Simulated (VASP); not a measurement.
# YZn (Pm-3m) in VASP: further runs, part 2 of 2

VASP 6.6.1.

## (3) Single point, r2SCAN

This run uses another cell than the first one, of 18.41 Å³/atom.

POSCAR reads:

```
YZn
1.0
    3.3270985945      0.0000000000      0.0000000000
    0.0000000000      3.3270985945      0.0000000000
    0.0000000000      0.0000000000      3.3270985945
Y Zn
1 1
Direct
    0.0000000000      0.0000000000      0.0000000000
    0.5000000000      0.5000000000      0.5000000000
```

INCAR.step1 reads:

```
SYSTEM = YZn
ALGO     = Normal         ! electronic algorithm
EDIFF    = 1E-4           ! SCF threshold, eV
ENCUT    = 520            ! plane-wave cutoff, eV
GGA      = PE             ! functional
ISMEAR   = -1             ! smearing method
LASPH    = .True.         ! aspherical terms in the spheres
LCHARG   = .False.        ! write CHGCAR
LREAL    = .False.        ! projectors in reciprocal space
LWAVE    = .True.         ! write WAVECAR
NBANDS   = 18             ! bands
NELM     = 100            ! most SCF steps
PREC     = Accurate       ! precision mode
SIGMA    = 0.1            ! smearing width, eV
```

INCAR.step2 reads:

```
SYSTEM = YZn
ALGO     = Normal         ! electronic algorithm
EDIFF    = 1E-6           ! SCF threshold, eV
ENCUT    = 520            ! plane-wave cutoff, eV
ISIF     = 2              ! what is computed and relaxed
ISMEAR   = -1             ! smearing method
ISTART   = 1            
LASPH    = .True.         ! aspherical terms in the spheres
LCHARG   = .True.         ! write CHGCAR
LELF     = .True.         ! ELF
LMIXTAU  = .True.       
LREAL    = .False.        ! projectors in reciprocal space
LVHAR    = .True.       
LWAVE    = .False.        ! write WAVECAR
METAGGA  = R2SCAN         ! meta-GGA
NBANDS   = 18             ! bands
NELM     = 100            ! most SCF steps
PREC     = Accurate       ! precision mode
SIGMA    = 0.1            ! smearing width, eV
```

KPOINTS reads:

```
k-points
0
Gamma
  7 7 7
  0 0 0
```

Potentials or basis: VASP PAW PBE potentials, release 64 (Y_sv, Zn).

On the command line:

```sh
cat potpaw_PBE.64/Y_sv/POTCAR potpaw_PBE.64/Zn/POTCAR > POTCAR
cp INCAR.step1 INCAR
mpirun -np 1 vasp_std > vasp.out
cp INCAR.step2 INCAR
mpirun -np 1 vasp_std > vasp.out
```

OUTCAR:

```text
SYSTEM = YZn
   EDIFF = 1E-6
   ENCUT = 520
   ISIF = 2
   ISMEAR = -1
   ISTART = 1
   LASPH = .True.
   LREAL = .False.
   METAGGA = R2SCAN
   NELM = 100
   PREC = Accurate

 ion  position               nearest neighbor table
   1  0.000  0.000  0.000-   2 2.88   2 2.88   2 2.88   2 2.88   2 2.88   2 2.88   2 2.88   2 2.88

   2  0.500  0.500  0.500-   1 2.88   1 2.88   1 2.88   1 2.88   1 2.88   1 2.88   1 2.88   1 2.88

  LATTYP: Found a simple cubic cell.
 ALAT       =     3.3270985945

  Lattice vectors:

 A1 = (   3.3270985945,   0.0000000000,   0.0000000000)
 A2 = (   0.0000000000,   3.3270985945,   0.0000000000)
 A3 = (   0.0000000000,   0.0000000000,   3.3270985945)

Analysis of symmetry for initial positions (statically):
=====================================================================
 Subroutine PRICEL returns:
 Original cell was already a primitive cell.

 Routine SETGRP: Setting up the symmetry group for a
 simple cubic supercell.

 Subroutine GETGRP returns: Found 48 space group operations
 (whereof 48 operations were pure point group operations)
 out of a pool of 48 trial point group operations.

The static configuration has the point symmetry O_h .

[... 153 lines left out ...]
  energy without entropy =      -29.53128661  energy(sigma->0) =      -29.55630055

 E-fermi :   4.4406     XC(G=0): -12.2458

 val. band max:        4.4298546814   @ k =   0.1429   0.1429   0.0000
 cond. band min:       4.4586734722   @ k =   0.1429   0.0000   0.0000
 fundamental gap:      0.0288187908
 Fermi energy:         4.4405625809

 k-point     1 :       0.0000    0.0000    0.0000
  band No.  band energies     occupation
      1     -39.2882      2.00000
      2     -18.4257      2.00000
      3     -18.4257      2.00000
      4     -18.4257      2.00000
      5      -3.7367      2.00000
      6      -3.4680      2.00000
[... 397 lines left out ...]
      5      -3.2272      2.00000
      6      -3.1938      2.00000
[... 10 lines left out ...]
     17      13.2751      0.00000
     18      13.2751      0.00000

------------------------ aborting loop because EDIFF is reached ----------------------------------------

  FORCE on cell =-STRESS in cart. coord.  units (eV):
  Direction    XX          YY          ZZ          XY          YZ          ZX
  --------------------------------------------------------------------------------------
  -------------------------------------------------------------------------------------
  Total        4.6373220      4.6373220      4.6373220      0.0000000     -0.0000000      0.0000000
  in kB      201.7348000    201.7348000    201.7348000      0.0000000     -0.0000000      0.0000000
  external PRESSURE =     201.7348000 kB  Pullay stress =       0.0000000 kB

 VOLUME and BASIS-vectors are now :
 -----------------------------------------------------------------------------
  energy-cutoff  :      520.00
  volume of cell :       36.83
      direct lattice vectors                 reciprocal lattice vectors
     3.327098594  0.000000000  0.000000000     0.300562178  0.000000000  0.000000000
     0.000000000  3.327098594  0.000000000     0.000000000  0.300562178  0.000000000
     0.000000000  0.000000000  3.327098594     0.000000000  0.000000000  0.300562178

 POSITION                                       TOTAL-FORCE (eV/Angst)
 -----------------------------------------------------------------------------------
      0.00000      0.00000      0.00000         0.000000      0.000000      0.000000
      1.66355      1.66355      1.66355         0.000000      0.000000      0.000000
 -----------------------------------------------------------------------------------
    total drift:                                0.000000      0.000000      0.000000

  FREE ENERGIE OF THE ION-ELECTRON SYSTEM (eV)
  ---------------------------------------------------
  free  energy   TOTEN  =       -29.5813144933 eV

  energy  without entropy=      -29.5312866107  energy(sigma->0) =      -29.55630055
```

OSZICAR.step1:

```text
N       E                     dE             d eps       ncg     rms          rms(c)
DAV:   1     0.118255658488E+03    0.11826E+03   -0.11925E+04   720   0.158E+03
DAV:   2    -0.208354934682E+01   -0.12034E+03   -0.11742E+03   758   0.329E+02
DAV:   3    -0.806789727459E+01   -0.59843E+01   -0.59192E+01   868   0.696E+01
DAV:   4    -0.822275813460E+01   -0.15486E+00   -0.15423E+00   954   0.835E+00
DAV:   5    -0.822792440812E+01   -0.51663E-02   -0.51644E-02   882   0.108E+00    0.372E+01
DAV:   6    -0.789043930385E+01    0.33749E+00   -0.10989E+00   792   0.165E+01    0.213E+01
DAV:   7    -0.787288941620E+01    0.17550E-01   -0.56034E-01  1078   0.768E+00    0.475E+00
DAV:   8    -0.785289441173E+01    0.19995E-01   -0.10096E-01   836   0.469E+00    0.941E-01
DAV:   9    -0.784972135249E+01    0.31731E-02   -0.26862E-02   784   0.117E+00    0.332E-01
DAV:  10    -0.784960907393E+01    0.11228E-03   -0.23222E-03   826   0.378E-01    0.109E-01
DAV:  11    -0.784960715429E+01    0.19196E-05   -0.10276E-04   518   0.130E-01
   1 F= -.78496072E+01 E0= -.78202266E+01  d E =-.587611E-01
```

It took 2 min on 1 thread of Intel Xeon 8259CL, shared host; peak memory 0.18 GiB.

Results:

```yaml
Free_energy: -29.5813 eV
Pressure: 20.2 GPa
Band_gap_on_the_k_mesh: zero (an odd number of electrons rules out a gap without spin polarisation)
```

Caveat: the cell stands under pressure; the PAW data sets were made with another functional, which shifts forces and pressure a little.

## (4) Single point, r2SCAN

This run uses another cell than the first one, of 20.05 Å³/atom.

POSCAR reads:

```
YZn
1.0
    3.4230355043      0.0000000000      0.0000000000
    0.0000000000      3.4230355043      0.0000000000
    0.0000000000      0.0000000000      3.4230355043
Y Zn
1 1
Direct
    0.0000000000      0.0000000000      0.0000000000
    0.5000000000      0.5000000000      0.5000000000
```

INCAR.step1 reads:

```
ALGO     = Normal         # electronic algorithm
EDIFF    = 1E-4           # SCF threshold, eV
ENCUT    = 520            # plane-wave cutoff, eV
GGA      = PE             # functional
ISMEAR   = -1             # smearing method
LASPH    = T              # aspherical terms in the spheres
LCHARG   = F              # write CHGCAR
LREAL    = F              # projectors in reciprocal space
LWAVE    = T              # write WAVECAR
NBANDS   = 18             # bands
NELM     = 80             # most SCF steps
PREC     = Accurate       # precision mode
SIGMA    = 0.1            # smearing width, eV
```

INCAR.step2 reads:

```
ALGO     = Normal         # electronic algorithm
EDIFF    = 1E-6           # SCF threshold, eV
ENCUT    = 520            # plane-wave cutoff, eV
ISIF     = 2              # what is computed and relaxed
ISMEAR   = -1             # smearing method
ISTART   = 1            
LASPH    = T              # aspherical terms in the spheres
LCHARG   = F              # write CHGCAR
LMIXTAU  = T            
LREAL    = F              # projectors in reciprocal space
LWAVE    = F              # write WAVECAR
METAGGA  = R2SCAN         # meta-GGA
NBANDS   = 18             # bands
NELM     = 80             # most SCF steps
PREC     = Accurate       # precision mode
SIGMA    = 0.1            # smearing width, eV
```

KPOINTS reads:

```
k-points
0
Gamma
  7 7 7
```

On the command line:

```sh
cat potpaw_PBE.64/Y_sv/POTCAR potpaw_PBE.64/Zn/POTCAR > POTCAR
cp INCAR.step1 INCAR
mpirun -np 1 vasp_std > vasp.out
cp INCAR.step2 INCAR
mpirun -np 1 vasp_std > vasp.out
```

It took 2 min on 1 thread of Intel Xeon 8259CL, shared host; peak memory 0.19 GiB.

Results (log left out):

```
Free energy            : -29.8838 eV
Pressure               : 10.1 GPa
Band gap on the k mesh : zero (an odd number of electrons rules out a gap without spin polarisation)
```

Levels at points of the mesh, in eV from the Fermi level:
| k point | band 8 | band 9 | band 10 | band 11 | band 12 | band 13 | band 14 | band 15 |
| --- | --- | --- | --- | --- | --- | --- | --- | --- |
| (0.00, 0.00, 0.00) | -7.35 | -7.35 | -7.35 | 0.01 | 0.01 | 5.15 | 5.15 | 5.15 |

Caveat: the cell stands under pressure; the PAW data sets were made with another functional, which shifts forces and pressure a little.

## (5) The runs side by side

| cell | gap on the mesh (eV) | pressure (GPa) |
| --- | --- | --- |
| a = 3.254 Å, 2 atoms | none | 30.3 |
| a = 3.327 Å, 2 atoms | none | 20.2 |
| a = 3.423 Å, 2 atoms | none | 10.1 |

Alike in all rows: task single point; level r2SCAN; potentials or basis VASP PAW PBE potentials, release 64 (Y_sv, Zn); no spin polarisation; k mesh 7 × 7 × 7; cutoff (eV) 520; smearing fermi-dirac 0.1 eV.

Caveats: the cell stands under pressure; the PAW data sets were made with another functional, which shifts forces and pressure a little.

Absolute energies hang on the potentials; compare differences alone.

The gap in the log of VASP goes by the Fermi energy; the results here count the filled bands.